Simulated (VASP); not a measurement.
# CoPtO2: energy above the lowest point against volume scale, fitted and tested on a withheld row

System: CoPtO2, 2 Co, 2 Pt and 4 O in the cell, space group C2/m. From the study “CoPtO2: structure and properties in VASP”.

Method: LDA, DFT+U (Co d 5 eV), spin-polarised from an antiferromagnetic start; plane waves and PAW (Co, Pt, O) (VASP 6.6.1). Settings shared by all rows: PAW datasets (Co, Pt, O), PAW release LDA 64, 8×5×8 k-mesh, ENCUT 520 eV, ISMEAR 0, SIGMA 0.05 eV, starting moments 2.964 -2.964 0 0 -0.079 0.079 -0.079 0.079 μB. Each value belongs to the state of the run that gave it; which state is the ground state of this level was not settled, though the lowest energy at equal settings points to it. Only a few collinear orders were tried, on the cell as listed. No search among competing phases was made, and a listed structure need not be the one stable at ambient conditions. All values are for a static lattice at zero temperature.

The table, with one value held back:

```
volume scale  energy above the lowest point (meV/atom)
        0.94                                     19.37
        0.96                                      5.94
        0.98                                      0.00
           1                                      0.74
        1.02                                      7.42
        1.04                                         ?
        1.06                                     36.12
```

**Question.** What energy above the lowest point should the row at volume scale = 1.04 hold? Fit a suitable law to the other rows.

**Law.** Energy against volume follows the Birch–Murnaghan form, which is a polynomial in the Eulerian strain: third order, a cubic in t = (V/1)^(−2/3) − 1. In symbols, E = c0 + c1 t + c2 t² + c3 t³, with energy above the lowest point in meV/atom.

**Fit.** Least squares on 6 rows gives c0 = 0.73737, c1 = -286.803, c2 = 17069.3 and c3 = 5867.46.

```
volume scale          t  computed     fit  computed − fit
        0.94   0.042113     19.37  19.370           0.000
        0.96   0.027588      5.94   5.940           0.000
        0.98    0.01356      0.00   0.001          -0.001
           1          0      0.74   0.737           0.003
        1.02  -0.013115      7.42   7.422          -0.002
        1.06  -0.038101     36.12  36.120           0.000
```

The slope vanishes at t = 0.008365, so the minimum lies at V = 1 × (1 + t)^(−3/2) = 0.9876.

Shape and fractional positions are held, so this modulus can lie above that of a cell free to relax.

**Prediction.** At volume scale = 1.04, t = -0.025808, so the law predicts 19.408 meV/atom. The computed value is 19.41 meV/atom, within one unit of its last digit of the prediction. The row lies between fitted rows, so this is an interpolation. The miss is of the size of the rounding of the printed values.

Measured cost of this study's runs, whether or not they are used above (VASP, SCF, LDA+U, spin-polarised, CoPtO2, 8 atoms, k-mesh 8×5×8, cutoff 520 eV): 7 runs, 91 s to 3.1 min each, on 8 MPI ranks of Intel Xeon 6975P-C (Granite Rapids), shared host.

[Lines on the potential files, build, host, timing and source positions are cut from VASP's logs without a mark.]

[Logs are printed without paths, hosts, clocks, repeated set-up lines and the standing remarks that a program may print on its own settings, such as how far it seeks lower states.]

[Hosts, paths, dates, database ids (printed as entryN), source tags and the programs' standing remarks are cut or masked in the printed files.]

[A measured line is paired with the nearest computed mode of its activity, which favours agreement.]

[In band tables of VASP the shares of atoms and orbitals are scaled to a sum of 1 inside the atoms' spheres.]
